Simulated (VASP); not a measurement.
# Ga15GeP16 (a cell with a defect) in VASP: single point with PBE

Aim: the single point of Ga15GeP16 (a cell with a defect) with PBE.

All numbers are computed with VASP 6.6.1; they aren't measurements. Logs are shortened: lines on timing, memory, paths and dates and some standing lists are left out, and cuts for length are marked.

### Step 1. The cell of the first run

The cell holds a defect, 32 atoms: a = 9.442 Å, b = 9.442 Å, c = 9.442 Å, α = 109.47°, β = 109.47°, γ = 109.47°.

### Step 2. Single point, PBE, collinear spin

INCAR reads:

```
PREC = Accurate
ENCUT = 410
EDIFF = 1E-6
ISMEAR = 0
SIGMA = 0.01
LREAL = Auto
LASPH = T
NELM = 200
ALGO = Normal
ISIF = 2
LWAVE = F
LCHARG = F
ISPIN = 2
MAGMOM = 0 0 0 0 0.01 0 0 0 0 0 0 0.01 0 0.01 0 0.14 0.01 0.01 0.06 0.01 0.01 0.06 0.06 0.01 0.01 0.01 0.01 0.06 0.01 0.01 0.01 0.01
LORBIT = 11
NUPDOWN = 1.0
GGA = PE
NBANDS = 170
GGA_COMPAT = F
```

KPOINTS reads:

```
Automatic mesh
0
Gamma
  1 1 1
  0.25 0.25 0.25
```

POSCAR reads:

```
Ga15GeP16
1.0
   -5.4516250000      5.4516250000     -5.4516250000
    5.4516250000      5.4516250000      5.4516250000
    5.4516250000     -5.4516250000     -5.4516250000
Ga Ge P
15 1 16
Direct
    0.0000000000      0.0000000000      0.0000000000
    0.0000000000      0.2500000000      0.7500000000
    0.0000000000      0.5000000000      0.5000000000
    0.0000000000      0.7500000000      0.2500000000
    0.2500000000      0.0000000000      0.7500000000
    0.2500000000      0.2500000000      0.5000000000
    0.2500000000      0.7500000000      0.0000000000
    0.5000000000      0.0000000000      0.5000000000
    0.5000000000      0.2500000000      0.2500000000
    0.5000000000      0.5000000000      0.0000000000
    0.5000000000      0.7500000000      0.7500000000
    0.7500000000      0.0000000000      0.2500000000
    0.7500000000      0.2500000000      0.0000000000
    0.7500000000      0.5000000000      0.7500000000
    0.7500000000      0.7500000000      0.5000000000
    0.2500000000      0.5000000000      0.2500000000
    0.0000000000      0.0000000000      0.7500000000
    0.0000000000      0.2500000000      0.5000000000
    0.0000000000      0.5000000000      0.2500000000
    0.0000000000      0.7500000000      0.0000000000
    0.2500000000      0.0000000000      0.5000000000
    0.2500000000      0.2500000000      0.2500000000
    0.2500000000      0.5000000000      0.0000000000
    0.2500000000      0.7500000000      0.7500000000
    0.5000000000      0.0000000000      0.2500000000
    0.5000000000      0.2500000000      0.0000000000
    0.5000000000      0.5000000000      0.7500000000
    0.5000000000      0.7500000000      0.5000000000
    0.7500000000      0.0000000000      0.0000000000
    0.7500000000      0.2500000000      0.7500000000
    0.7500000000      0.5000000000      0.5000000000
    0.7500000000      0.7500000000      0.2500000000
```

Potentials or basis: VASP PAW PBE potentials, release 64 (Ga_d, Ge_d, P).

Launch:

```bash
$ cat potpaw_PBE.64/Ga_d/POTCAR potpaw_PBE.64/Ge_d/POTCAR potpaw_PBE.64/P/POTCAR > POTCAR
$ mpirun -np 1 vasp_std > vasp.out
```

OUTCAR:

```text
PREC = Accurate
   ENCUT = 410
   EDIFF = 1E-6
   ISMEAR = 0
   LREAL = Auto
   LASPH = T
   NELM = 200
   ISIF = 2
   ISPIN = 2
   LORBIT = 11
   NUPDOWN = 1.0
   GGA = PE

 ion  position               nearest neighbor table
   1  0.000  0.000  0.000-  17 2.36  20 2.36  22 2.36  29 2.36
   2  0.000  0.250  0.750-  17 2.36  18 2.36  23 2.36  30 2.36
   3  0.000  0.500  0.500-  18 2.36  19 2.36  24 2.36  31 2.36
   4  0.000  0.750  0.250-  19 2.36  20 2.36  21 2.36  32 2.36
   5  0.250  0.000  0.750-  17 2.36  21 2.36  24 2.36  26 2.36
   6  0.250  0.250  0.500-  18 2.36  21 2.36  22 2.36  27 2.36
[... 24 lines left out ...]
  31  0.750  0.500  0.500-   3 2.36   9 2.36  14 2.36  15 2.36
  32  0.750  0.750  0.250-   4 2.36  10 2.36  12 2.36  15 2.36

  LATTYP: Found a body centered cubic cell.
 ALAT       =    10.9032500000

  Lattice vectors:

 A1 = (  -5.4516250000,   5.4516250000,  -5.4516250000)
 A2 = (   5.4516250000,   5.4516250000,   5.4516250000)
 A3 = (   5.4516250000,  -5.4516250000,  -5.4516250000)

Analysis of symmetry for initial positions (statically):
=====================================================================
 Subroutine PRICEL returns:
 Original cell was already a primitive cell.

 Routine SETGRP: Setting up the symmetry group for a
 body centered cubic supercell.

 Subroutine GETGRP returns: Found 24 space group operations
 (whereof  2 operations were pure point group operations)
 out of a pool of 48 trial point group operations.

The static configuration has the point symmetry C_1h.
 The point group associated with its full space group is T_d .

Analysis of symmetry for dynamics (positions and initial velocities):
=====================================================================
 Subroutine PRICEL returns:
 Original cell was already a primitive cell.

 Routine SETGRP: Setting up the symmetry group for a
 body centered cubic supercell.

 Subroutine GETGRP returns: Found 24 space group operations
 (whereof  2 operations were pure point group operations)
 out of a pool of 48 trial point group operations.

The dynamic configuration has the point symmetry C_1h.
 The point group associated with its full space group is T_d .

Analysis of structural, dynamic, and magnetic symmetry:
=====================================================================
 Subroutine PRICEL returns:
 Original cell was already a primitive cell.

 Routine SETGRP: Setting up the symmetry group for a
 body centered cubic supercell.

 Subroutine GETGRP returns: Found 24 space group operations
 (whereof  2 operations were pure point group operations)
 out of a pool of 48 trial point group operations.

The overall configuration has the point symmetry C_1h.
 The point group associated with its full space group is T_d .

 Subroutine INISYM returns: Found 24 space group operations
 (whereof  2 operations are pure point group operations),
 and found     1 'primitive' translations

----------------------------------------------------------------------------------------

                                     Primitive cell

  volume of cell :     648.0939

  direct lattice vectors                    reciprocal lattice vectors
    -5.451625000  5.451625000 -5.451625000     0.000000000  0.091715773 -0.091715773
     5.451625000  5.451625000  5.451625000     0.091715773  0.091715773  0.000000000
     5.451625000 -5.451625000 -5.451625000     0.091715773  0.000000000 -0.091715773

  length of vectors
     9.442491484  9.442491484  9.442491484     0.129705690  0.129705690  0.129705690

  position of ions in fractional coordinates (direct lattice)
     0.000000000  0.000000000  0.000000000
     0.000000000  0.250000000  0.750000000
     0.000000000  0.500000000  0.500000000
     0.000000000  0.750000000  0.250000000
     0.250000000  0.000000000  0.750000000
     0.250000000  0.250000000  0.500000000
[... 24 lines left out ...]
     0.750000000  0.500000000  0.500000000
     0.750000000  0.750000000  0.250000000

  ion indices of the primitive-cell ions
   primitive index   ion index
                 1           1
                 2           2
                 3           3
                 4           4
                 5           5
                 6           6
[... 24 lines left out ...]
                31          31
                32          32

----------------------------------------------------------------------------------------

 KPOINTS: Automatic mesh

Automatic generation of k-mesh.
 Grid dimensions read from file:
 generate k-points for:    1    1    1

 Generating k-lattice:

  Cartesian coordinates                     Fractional coordinates (reciprocal lattice)
     0.000000000  0.091715773 -0.091715773     1.000000000  0.000000000  0.000000000
     0.091715773  0.091715773  0.000000000     0.000000000  1.000000000  0.000000000
     0.091715773  0.000000000 -0.091715773     0.000000000  0.000000000  1.000000000

  Length of vectors
     0.129705690  0.129705690  0.129705690

  Shift w.r.t. Gamma in fractional coordinates (k-lattice)
     0.250000000  0.250000000  0.250000000

 Subroutine IBZKPT returns following result:
 ===========================================

 Found      1 irreducible k-points:

 Following reciprocal coordinates:
            Coordinates               Weight
  0.250000  0.250000  0.250000      2.000000
   k-points           NKPTS =      1   k-points in BZ     NKDIM =      1   number of bands    NBANDS=    170
   number of dos      NEDOS =    301   number of ions     NIONS =     32
   total plane-waves  NPLWV = 262144
   dimension x,y,z NGX =    64 NGY =   64 NGZ =   64
   dimension x,y,z NGXF=   128 NGYF=  128 NGZF=  128
   ions per type =              15   1  16
   NGX,Y,Z   is equivalent  to a cutoff of  11.27, 11.27, 11.27 a.u.
   NGXF,Y,Z  is equivalent  to a cutoff of  22.54, 22.54, 22.54 a.u.
 SYSTEM =  unknown system
   PREC   = accura    normal or accurate (medium, high low for compatibility)
   ISTART =      0    job   : 0-new  1-cont  2-samecut
   ICHARG =      2    charge: 1-file 2-atom 10-const
   ISPIN  =      2    spin polarized calculation?
   LNONCOLLINEAR =      F non collinear calculations
   LSORBIT =      F    spin-orbit coupling
   LASPH  =      T    aspherical Exc in radial PAW
   ENCUT  =  410.0 eV  30.13 Ry    5.49 a.u.  15.59 15.59 15.59*2*pi/ulx,y,z
   NELM   =    200;   NELMIN=  2; NELMDL= -5     # of ELM steps
   EDIFF  = 0.1E-05   stopping-criterion for ELM
   LREAL  =      T    real-space projection
   EDIFFG = 0.1E-04   stopping-criterion for IOM
   NSW    =      0    number of steps for IOM
   IBRION =     -1    ionic relax: 0-MD 1-quasi-New 2-CG
   NFREE  =      0    steps in history (QN), initial steepest desc. (CG)
   ISIF   =      2    stress and relaxation
   ISYM   =      2    0-nonsym 1-usesym 2-fastsym
   POTIM  = 0.5000    time-step for ionic-motion
   TEBEG  =    0.0;   TEEND  =   0.0 temperature during run
   PSTRESS=    0.0 pullay stress
   NELECT =     289.0000    total number of electrons
   NUPDOWN=       1.0000    fix difference up-down
   EMIN   =  10.00;   EMAX   =-10.00  energy-range for DOS
   EFERMI =   0.00;   METHOD = LEGACY
   ISMEAR =     0;   SIGMA  =   0.01  broadening in eV -4-tet -1-fermi 0-gaus
   EFERMI_NEDOS =   21; number of points for ismear=-14 and -15
   IALGO  =     38    algorithm
   IMIX   =      4    mixing-type and parameters
     AMIX     =   0.40;   BMIX     =  1.00
     AMIX_MAG =   1.60;   BMIX_MAG =  1.00
  volume/ion in A,a.u.               =      20.25       136.67
  Fermi-wavevector in a.u.,A,eV,Ry     =   1.250724  2.363526 21.283736  1.564310
  Thomas-Fermi vector in A             =   2.384705
   LORBIT       =     11    0 simple, 1 ext, 2 COOP (PROOUT), +10 PAW based schemes
   GGA     = PE    functional components
   LHFCALC =     F    Hartree Fock is set to
   AEXX    =    0.0000 exact exchange contribution
   IVDW    =     0    specifies the selected vdW correction
   LEPSILON=     F    determine dielectric tensor
   LRPA    =     F    only Hartree local field effects (RPA)
 spin polarized calculation
 Gauss-broadening in eV      SIGMA  =   0.01
  energy-cutoff  :      410.00
  volume of cell :      648.09
 maximum number of plane-waves:     12232
 NGX is ok and might be reduce to    64
   NGX = 31   NGY = 31   NGZ = 31

 number of electron     289.0000361 magnetization       0.9999552

 Free energy of the ion-electron system (eV)
  ---------------------------------------------------
  ext. energy  EPLUGINS =         0.00000000
  ---------------------------------------------------
  free energy    TOTEN  =      -143.72681103 eV

  energy without entropy =     -143.72681103  energy(sigma->0) =     -143.72681103

 E-fermi :   4.1465     XC(G=0):  -9.8230

 val. band max:        6.1600100637   @ k =   0.2500   0.2500   0.2500
 cond. band min:       6.3176439364   @ k =   0.2500   0.2500   0.2500
 fundamental gap:      0.1576338726
 Fermi energy:         6.2104396512

 spin component 1

 k-point     1 :       0.2500    0.2500    0.2500
  band No.  band energies     occupation
      1     -19.6144      1.00000
      2     -19.6144      1.00000
      3     -19.6144      1.00000
      4     -19.5868      1.00000
      5     -19.5868      1.00000
      6      -9.9569      1.00000
[... 148 lines left out ...]
    155       7.1574      0.00000
    156       7.1574      0.00000
 Fermi energy:         4.1465003410

 spin component 2

 k-point     1 :       0.2500    0.2500    0.2500
  band No.  band energies     occupation
      1     -19.5627      1.00000
      2     -19.5627      1.00000
      3     -19.5626      1.00000
      4     -19.5338      1.00000
      5     -19.5338      1.00000
      6      -9.9534      1.00000
[... 148 lines left out ...]
    155       7.1826      0.00000
    156       7.1826      0.00000
 [bands above 156 left out]

------------------------ aborting loop because EDIFF is reached ----------------------------------------

  FORCE on cell =-STRESS in cart. coord.  units (eV):
  Direction    XX          YY          ZZ          XY          YZ          ZX
  --------------------------------------------------------------------------------------
  -------------------------------------------------------------------------------------
  Total       13.3228488     13.3228488     13.3228488     -0.0000000      0.0000000     -0.0000000
  in kB       32.9359177     32.9359177     32.9359177     -0.0000000      0.0000000     -0.0000000
  external PRESSURE =      32.9359177 kB  Pullay stress =       0.0000000 kB

 VOLUME and BASIS-vectors are now :
 -----------------------------------------------------------------------------
  energy-cutoff  :      410.00
  volume of cell :      648.09
      direct lattice vectors                 reciprocal lattice vectors
    -5.451625000  5.451625000 -5.451625000     0.000000000  0.091715773 -0.091715773
     5.451625000  5.451625000  5.451625000     0.091715773  0.091715773  0.000000000
     5.451625000 -5.451625000 -5.451625000     0.091715773  0.000000000 -0.091715773

 POSITION                                       TOTAL-FORCE (eV/Angst)
 -----------------------------------------------------------------------------------
      0.00000      0.00000      0.00000        -0.019861     -0.019861      0.044474
      5.45162     -2.72581     -2.72581        -0.019861     -0.044474      0.019861
      5.45162      0.00000      0.00000         0.019861     -0.019861     -0.044474
      5.45162      2.72581      2.72581         0.019861      0.044474      0.019861
      2.72581     -2.72581     -5.45162         0.000000      0.000000      0.000000
      2.72581      0.00000     -2.72581         0.044474     -0.019861     -0.019861
[... 24 lines left out ...]
      1.36291      4.08872     -4.08872         0.050887     -0.050887      0.036942
      1.36291      6.81453     -1.36291         0.050887     -0.036942      0.050887
 -----------------------------------------------------------------------------------
    total drift:                               -0.000110     -0.000115      0.000110

  FREE ENERGIE OF THE ION-ELECTRON SYSTEM (eV)
  ---------------------------------------------------
  free  energy   TOTEN  =      -143.7268110282 eV

  energy  without entropy=     -143.7268110282  energy(sigma->0) =     -143.72681103

 total charge

# of ion       s       p       d       tot
------------------------------------------
    1        0.852   0.854  10.014  11.720
    2        0.852   0.854  10.014  11.720
    3        0.852   0.854  10.014  11.720
    4        0.852   0.854  10.014  11.720
    5        0.846   0.860  10.014  11.720
    6        0.852   0.854  10.014  11.720
[... 24 lines left out ...]
   31        1.012   1.540   0.000   2.552
   32        1.012   1.540   0.000   2.552
--------------------------------------------------
tot         30.203  38.567 160.279 229.049

 magnetization (x)

# of ion       s       p       d       tot
------------------------------------------
    1        0.004   0.001   0.002   0.007
    2        0.004   0.001   0.002   0.007
    3        0.004   0.001   0.002   0.007
    4        0.004   0.001   0.002   0.007
    5        0.000   0.012   0.001   0.013
    6        0.004   0.001   0.002   0.007
[... 24 lines left out ...]
   31        0.003   0.001   0.000   0.004
   32        0.003   0.001   0.000   0.004
--------------------------------------------------
tot          0.299   0.183   0.023   0.505
```

Run time: 10 min. Hardware: 1 thread of Intel Xeon 8259CL, shared host; peak memory 0.81 GiB.

Results:

```yaml
Free_energy: -143.7268 eV
Pressure: 3.3 GPa
Largest_force: 0.409 eV/Å
Net_moment: 1.00 μB per cell
Site_moments: Ga +0.01; Ge +0.15; P +0.00, +0.05 (each value once) μB
Valence_electrons_inside_the_program's_atomic_spheres: Ga 11.72; Ge 12.43; P 2.55
```

Forces in eV/Å, atoms in the order of the input:
```
Ga  -0.020 -0.020  0.044
Ga  -0.020 -0.044  0.020
Ga   0.020 -0.020 -0.044
Ga   0.020  0.044  0.020
Ga   0.000  0.000  0.000
Ga   0.044 -0.020 -0.020
Ga   0.044  0.020  0.020
Ga   0.020  0.020  0.044
Ga  -0.020  0.044 -0.020
Ga  -0.020  0.020 -0.044
Ga   0.020 -0.044 -0.020
Ga   0.000  0.000  0.000
Ga  -0.044 -0.020  0.020
Ga   0.000  0.000  0.000
Ga  -0.044  0.020 -0.020
Ge   0.000  0.000  0.000
P    0.037  0.051 -0.051
P   -0.051  0.037  0.051
P    0.236 -0.236  0.236
P   -0.051 -0.051 -0.037
P   -0.037 -0.051 -0.051
P   -0.236 -0.236 -0.236
P   -0.236  0.236  0.236
P   -0.037  0.051  0.051
P   -0.051 -0.037 -0.051
P    0.037 -0.051  0.051
P   -0.051  0.051  0.037
P    0.236  0.236 -0.236
P    0.051  0.037 -0.051
P    0.051  0.051 -0.037
P    0.051 -0.051  0.037
P    0.051 -0.037  0.051
```

Caveat: the k points lie up to 0.81 Å⁻¹ apart, too coarse for converged energies, forces and pressures; the total moment is fixed, so each spin has its own Fermi level and the state may be an excited one.
